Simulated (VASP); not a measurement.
# PH6NO4 (I-42d) in VASP: electric field gradients with r2SCAN

Aim: the electric field gradients of PH6NO4 with r2SCAN.

Program: VASP 6.6.1. These are calculated values, not measurements. Logs are shortened: lines on timing, memory, paths and dates and some standing lists are left out, and cuts for length are marked.

## (1) The crystal as given

It takes space group I-42d (No. 122, tetragonal). Conventional cell: a = 7.737 Å, b = 7.737 Å, c = 7.035 Å, α = 90.00°, β = 90.00°, γ = 90.00°. H (site symmetry 1) is surrounded by 1 N at 1.03 Å. H (site symmetry 2) has 2 O at 1.21 Å as nearest neighbours. P (site symmetry -4) has 4 O at 1.56 Å as nearest neighbours. N (site symmetry -4) is surrounded by 4 H at 1.03 Å. O (site symmetry 1) has 1 H at 1.21 Å as nearest neighbours.

The cell is a database's computed one.

## (2) Electric field gradients, r2SCAN

File POSCAR:

```
PH6NO4
1.0
   -3.8683600000      3.8683600000      3.5177410000
    3.8683600000     -3.8683600000      3.5177410000
    3.8683600000      3.8683600000     -3.5177410000
H P N O
12 2 2 8
Direct
    0.3249970000      0.7325720000      0.3816720000
    0.3991000000      0.5174280000      0.0924250000
    0.3509000000      0.9433250000      0.6183280000
    0.4250030000      0.3066750000      0.9075750000
    0.0566750000      0.6750030000      0.4075750000
    0.4825720000      0.5749970000      0.8816720000
    0.2674280000      0.6491000000      0.5924250000
    0.6933250000      0.6009000000      0.1183280000
    0.3750000000      0.9910020000      0.1160020000
    0.8750000000      0.2589980000      0.8839980000
    0.7410020000      0.6250000000      0.6160020000
    0.0089980000      0.1250000000      0.3839980000
    0.7500000000      0.2500000000      0.5000000000
    0.0000000000      0.0000000000      0.0000000000
    0.2500000000      0.7500000000      0.5000000000
    0.5000000000      0.5000000000      0.0000000000
    0.5301200000      0.9859870000      0.2693420000
    0.0333550000      0.2640130000      0.0441330000
    0.7166450000      0.2607780000      0.7306580000
    0.2198800000      0.9892220000      0.9558670000
    0.7392220000      0.4698800000      0.4558670000
    0.7359870000      0.7801200000      0.7693420000
    0.0140130000      0.2833550000      0.5441330000
    0.0107780000      0.9666450000      0.2306580000
```

File INCAR.step1:

```
SYSTEM = PH6NO4
ALGO = Normal
EDIFF = 1E-4
ENCUT = 520
GGA = PE
ISMEAR = -1
LASPH = .True.
LCHARG = .False.
LREAL = Auto
LWAVE = .True.
NBANDS = 58
NELM = 100
PREC = Accurate
SIGMA = 0.02
```

File INCAR.step2:

```
SYSTEM = PH6NO4
ALGO = Normal
EDIFF = 1E-8
ENCUT = 520
ISIF = 2
ISMEAR = -1
ISTART = 1
LASPH = .True.
LCHARG = .False.
LEFG = .True.
LMIXTAU = .True.
LREAL = Auto
LWAVE = .False.
METAGGA = R2SCAN
NBANDS = 58
NELM = 100
PREC = Accurate
SIGMA = 0.02
```

File KPOINTS:

```
k-points
0
Gamma
  4 4 4
  0 0 0
```

Potentials or basis: VASP PAW PBE potentials, release 64 (H, P, N, O).

The run is started by

```
$ cat potpaw_PBE.64/H/POTCAR potpaw_PBE.64/P/POTCAR potpaw_PBE.64/N/POTCAR potpaw_PBE.64/O/POTCAR > POTCAR
$ cp INCAR.step1 INCAR
$ mpirun -np 1 vasp_std > vasp.out
$ cp INCAR.step2 INCAR
$ mpirun -np 1 vasp_std > vasp.out
```

OUTCAR:

```text
SYSTEM = PH6NO4
   EDIFF = 1E-8
   ENCUT = 520
   ISIF = 2
   ISMEAR = -1
   ISTART = 1
   LASPH = .True.
   LREAL = Auto
   METAGGA = R2SCAN
   NELM = 100
   PREC = Accurate

 ion  position               nearest neighbor table
   1  0.325  0.733  0.382-  15 1.03
   2  0.399  0.517  0.092-  16 1.03
   3  0.351  0.943  0.618-  15 1.03
   4  0.425  0.307  0.908-  16 1.03
   5  0.057  0.675  0.408-  15 1.03
   6  0.483  0.575  0.882-  16 1.03
   7  0.267  0.649  0.592-  15 1.03
   8  0.693  0.601  0.118-  16 1.03
   9  0.375  0.991  0.116-  17 1.21  20 1.21
  10  0.875  0.259  0.884-  18 1.21  19 1.21
  11  0.741  0.625  0.616-  22 1.21  21 1.21
  12  0.009  0.125  0.384-  23 1.21  24 1.21
  13  0.750  0.250  0.500-  19 1.56  23 1.56  17 1.56  21 1.56
  14  0.000  0.000  0.000-  24 1.56  18 1.56  22 1.56  20 1.56
  15  0.250  0.750  0.500-   3 1.03   5 1.03   1 1.03   7 1.03
  16  0.500  0.500  0.000-   4 1.03   8 1.03   6 1.03   2 1.03
  17  0.530  0.986  0.269-   9 1.21  13 1.56
  18  0.033  0.264  0.044-  10 1.21  14 1.56
  19  0.717  0.261  0.731-  10 1.21  13 1.56
  20  0.220  0.989  0.956-   9 1.21  14 1.56
  21  0.739  0.470  0.456-  11 1.21  13 1.56
  22  0.736  0.780  0.769-  11 1.21  14 1.56
  23  0.014  0.283  0.544-  12 1.21  13 1.56
  24  0.011  0.967  0.231-  12 1.21  14 1.56

  LATTYP: Found a body centered tetragonal cell.
 ALAT       =     7.7367200000
 C/A-ratio  =     0.9093623654

  Lattice vectors:

 A1 = (  -3.8683600000,   3.8683600000,   3.5177410000)
 A2 = (   3.8683600000,  -3.8683600000,   3.5177410000)
 A3 = (   3.8683600000,   3.8683600000,  -3.5177410000)

Analysis of symmetry for initial positions (statically):
=====================================================================
 Subroutine PRICEL returns:
 Original cell was already a primitive cell.

 Routine SETGRP: Setting up the symmetry group for a
 body centered tetragonal supercell.

 Subroutine GETGRP returns: Found  8 space group operations
 (whereof  4 operations were pure point group operations)
 out of a pool of 16 trial point group operations.

The static configuration has the point symmetry S_4 .
 The point group associated with its full space group is D_2d.

Analysis of symmetry for dynamics (positions and initial velocities):
=====================================================================
 Subroutine PRICEL returns:
 Original cell was already a primitive cell.

 Routine SETGRP: Setting up the symmetry group for a
 body centered tetragonal supercell.

 Subroutine GETGRP returns: Found  8 space group operations
 (whereof  4 operations were pure point group operations)
 out of a pool of 16 trial point group operations.

The dynamic configuration has the point symmetry S_4 .
 The point group associated with its full space group is D_2d.

 Subroutine INISYM returns: Found  8 space group operations
 (whereof  4 operations are pure point group operations),
 and found     1 'primitive' translations

----------------------------------------------------------------------------------------

                                     Primitive cell

  volume of cell :     210.5608

  direct lattice vectors                    reciprocal lattice vectors
    -3.868360000  3.868360000  3.517741000     0.000000000  0.129253741  0.142136672
     3.868360000 -3.868360000  3.517741000     0.129253741  0.000000000  0.142136672
     3.868360000  3.868360000 -3.517741000     0.129253741  0.129253741  0.000000000

  length of vectors
     6.504069489  6.504069489  6.504069489     0.192118097  0.192118097  0.182792393

  position of ions in fractional coordinates (direct lattice)
     0.324997000  0.732572000  0.381672000
     0.399100000  0.517428000  0.092425000
     0.350900000  0.943325000  0.618328000
     0.425003000  0.306675000  0.907575000
     0.056675000  0.675003000  0.407575000
     0.482572000  0.574997000  0.881672000
[... 16 lines left out ...]
     0.014013000  0.283355000  0.544133000
     0.010778000  0.966645000  0.230658000

  ion indices of the primitive-cell ions
   primitive index   ion index
[... 91 lines left out ...]
   ISYM   =      2    0-nonsym 1-usesym 2-fastsym
   POTIM  = 0.5000    time-step for ionic-motion
   TEBEG  =    0.0;   TEEND  =   0.0 temperature during run
   PSTRESS=    0.0 pullay stress
   NELECT =      80.0000    total number of electrons
   NUPDOWN=      -1.0000    fix difference up-down
   EMIN   =  10.00;   EMAX   =-10.00  energy-range for DOS
   EFERMI =   0.00;   METHOD = LEGACY
   ISMEAR =    -1;   SIGMA  =   0.02  broadening in eV -4-tet -1-fermi 0-gaus
   EFERMI_NEDOS =   21; number of points for ismear=-14 and -15
   IALGO  =     38    algorithm
   IMIX   =      4    mixing-type and parameters
     AMIX     =   0.40;   BMIX     =  1.00
     AMIX_MAG =   1.60;   BMIX_MAG =  1.00
  volume/ion in A,a.u.               =       8.77        59.21
  Fermi-wavevector in a.u.,A,eV,Ry     =   1.185711  2.240669 19.128584  1.405911
  Thomas-Fermi vector in A             =   2.321899
   LORBIT       =      0    0 simple, 1 ext, 2 COOP (PROOUT), +10 PAW based schemes
   METAGGA = R2SCAN    functional components
   LHFCALC =     F    Hartree Fock is set to
   AEXX    =    0.0000 exact exchange contribution
   IVDW    =     0    specifies the selected vdW correction
   LEPSILON=     F    determine dielectric tensor
   LRPA    =     F    only Hartree local field effects (RPA)
 non-spin polarized calculation
  energy-cutoff  :      520.00
  volume of cell :      210.56
 maximum number of plane-waves:      5714
   NGX = 25   NGY = 25   NGZ = 25

 number of electron      80.0000014 magnetization

 Free energy of the ion-electron system (eV)
  ---------------------------------------------------
  ext. energy  EPLUGINS =         0.00000000
  ---------------------------------------------------
  free energy    TOTEN  =      -155.27169399 eV

  energy without entropy =     -155.27169399  energy(sigma->0) =     -155.27169399

 E-fermi :  -0.5601     XC(G=0):  -9.0243

 val. band max:       -1.0633518426   @ k =  -0.2500   0.2500   0.0000
 cond. band min:       4.4786399768   @ k =   0.0000   0.0000   0.0000
 fundamental gap:      5.5419918194
 Fermi energy:        -0.5600791632

 k-point     1 :       0.0000    0.0000    0.0000
  band No.  band energies     occupation
      1     -22.2826      2.00000
      2     -21.5415      2.00000
      3     -20.1343      2.00000
      4     -20.1343      2.00000
      5     -19.9879      2.00000
      6     -19.4594      2.00000
[... 704 lines left out ...]
     51      10.4281      0.00000
     52      10.4281      0.00000
 [bands above 52 left out]

------------------------ aborting loop because EDIFF is reached ----------------------------------------

  FORCE on cell =-STRESS in cart. coord.  units (eV):
  Direction    XX          YY          ZZ          XY          YZ          ZX
  --------------------------------------------------------------------------------------
  -------------------------------------------------------------------------------------
  Total       -6.4512050     -6.4512050     -6.3019557      0.0000000     -0.0000000      0.0000000
  in kB      -49.0878266    -49.0878266    -47.9521751      0.0000000     -0.0000000      0.0000000
  external PRESSURE =     -48.7092761 kB  Pullay stress =       0.0000000 kB

 VOLUME and BASIS-vectors are now :
 -----------------------------------------------------------------------------
  energy-cutoff  :      520.00
  volume of cell :      210.56
      direct lattice vectors                 reciprocal lattice vectors
    -3.868360000  3.868360000  3.517741000     0.000000000  0.129253741  0.142136672
     3.868360000 -3.868360000  3.517741000     0.129253741  0.000000000  0.142136672
     3.868360000  3.868360000 -3.517741000     0.129253741  0.129253741  0.000000000

 POSITION                                       TOTAL-FORCE (eV/Angst)
 -----------------------------------------------------------------------------------
      3.05309     -0.10020      2.37763         0.270563     -0.064838     -0.179947
      0.81527     -0.10020      2.89898        -0.270563     -0.064838      0.179947
      4.68363      0.10020      2.37763        -0.270563      0.064838     -0.179947
      3.05309      3.96856     -0.61876         0.270563      0.064838      0.179947
      3.96856     -0.81527      1.14011         0.064838      0.270563      0.179947
      3.76816      3.05309      0.61876        -0.064838      0.270563     -0.179947
[... 16 lines left out ...]
      3.14681      1.06299     -0.86806         0.206820     -0.560926     -0.438450
      4.58991     -2.80537      2.62693        -0.206820     -0.560926      0.438450
 -----------------------------------------------------------------------------------
    total drift:                                0.000003      0.000003      0.000004

  FREE ENERGIE OF THE ION-ELECTRON SYSTEM (eV)
  ---------------------------------------------------
  free  energy   TOTEN  =      -155.2716939852 eV

  energy  without entropy=     -155.2716939852  energy(sigma->0) =     -155.27169399

 Electric field gradients (V/A^2)
---------------------------------------------------------------------
 ion       V_xx      V_yy      V_zz      V_xy      V_xz      V_yz
---------------------------------------------------------------------
   1      15.182   -14.823    -0.358     3.334   -22.051    -2.162
   2      15.182   -14.823    -0.359    -3.333   -22.051     2.163
   3      15.182   -14.823    -0.358     3.334    22.051     2.162
   4      15.182   -14.823    -0.359    -3.333    22.052    -2.162
   5     -14.823    15.182    -0.359    -3.333    -2.162    22.052
   6     -14.823    15.182    -0.358     3.334    -2.162   -22.051
[... 16 lines left out ...]
  23      30.855    -8.453   -22.401   -46.815   -35.457    59.528
  24      30.857    -8.454   -22.402    46.809   -35.459   -59.535
---------------------------------------------------------------------

 Electric field gradients after diagonalization (V/A^2)
 (convention: |V_zz| > |V_xx| > |V_yy|)
----------------------------------------------------------------------
 ion       V_xx      V_yy      V_zz     asymmetry (V_yy - V_xx)/ V_zz
----------------------------------------------------------------------
   1     -16.000   -15.135    31.135       0.028
   2     -15.999   -15.135    31.134       0.028
   3     -15.999   -15.135    31.135       0.028
   4     -16.000   -15.135    31.135       0.028
   5     -16.000   -15.135    31.135       0.028
   6     -16.000   -15.135    31.135       0.028
[... 16 lines left out ...]
  23     -75.637   -21.040    96.677       0.565
  24     -75.644   -21.034    96.678       0.565
----------------------------------------------------------------------

           NMR quadrupolar parameters

 Cq : quadrupolar parameter    Cq=e*Q*V_zz/h
 eta: asymmetry parameters     (V_yy - V_xx)/ V_zz
 Q  : nuclear electric quadrupole moment in mb (millibarn)
----------------------------------------------------------------------
 ion       Cq(MHz)       eta       Q (mb)
----------------------------------------------------------------------
   1       0.075       0.028       1.000
   2       0.075       0.028       1.000
   3       0.075       0.028       1.000
   4       0.075       0.028       1.000
   5       0.075       0.028       1.000
   6       0.075       0.028       1.000
[... 16 lines left out ...]
  23       0.234       0.565       1.000
  24       0.234       0.565       1.000
----------------------------------------------------------------------
```

It took 14 min on 1 thread of Intel Xeon Platinum 8259CL at 2.50GHz (Skylake/Cascade Lake), shared host; peak memory 0.4 GiB.

Results:

- Free energy: -155.2717 eV
- Pressure: -4.9 GPa
- Largest force: 0.741 eV/Å
- Band gap on the k mesh: 5.54 eV, indirect (least direct gap 5.55 eV)

Forces on the atoms (eV/Å):
```
H    0.271 -0.065 -0.180
H   -0.271 -0.065  0.180
H   -0.271  0.065 -0.180
H    0.271  0.065  0.180
H    0.065  0.271  0.180
H   -0.065  0.271 -0.180
H   -0.065 -0.271  0.180
H    0.065 -0.271 -0.180
H    0.032  0.000  0.000
H   -0.032  0.000  0.000
H    0.000  0.032  0.000
H    0.000 -0.032  0.000
P    0.000  0.000  0.000
P    0.000  0.000  0.000
N    0.000  0.000  0.000
N    0.000  0.000  0.000
O    0.561  0.207  0.438
O   -0.561  0.207 -0.438
O   -0.561 -0.207  0.438
O    0.561 -0.207 -0.438
O   -0.207  0.561 -0.438
O    0.207  0.561  0.438
O    0.207 -0.561 -0.438
O   -0.207 -0.561  0.438
```

Electric field gradients, principal values (V/Å²):
```csv
atom,Vxx,Vyy,Vzz
1 H,-15.135,-16.000,31.135
2 H,-15.135,-15.999,31.134
3 H,-15.135,-15.999,31.135
4 H,-15.135,-16.000,31.135
5 H,-15.135,-16.000,31.135
6 H,-15.135,-16.000,31.135
7 H,-15.135,-15.999,31.134
8 H,-15.135,-15.999,31.135
9 H,-1.755,-2.087,3.842
10 H,-1.755,-2.087,3.842
11 H,-1.755,-2.087,3.842
12 H,-1.755,-2.087,3.842
13 P,-2.672,-2.672,5.344
14 P,-2.672,-2.672,5.344
15 N,0.054,0.058,-0.112
16 N,0.054,0.058,-0.112
17 O,-21.033,-75.637,96.670
18 O,-21.040,-75.637,96.677
19 O,-21.034,-75.644,96.678
20 O,-21.033,-75.644,96.678
21 O,-21.033,-75.644,96.678
22 O,-21.033,-75.637,96.670
23 O,-21.040,-75.637,96.677
24 O,-21.034,-75.644,96.678
```

Caveat: the PAW data sets were made with another functional, which shifts forces and pressure a little. A k mesh can miss the band edges.
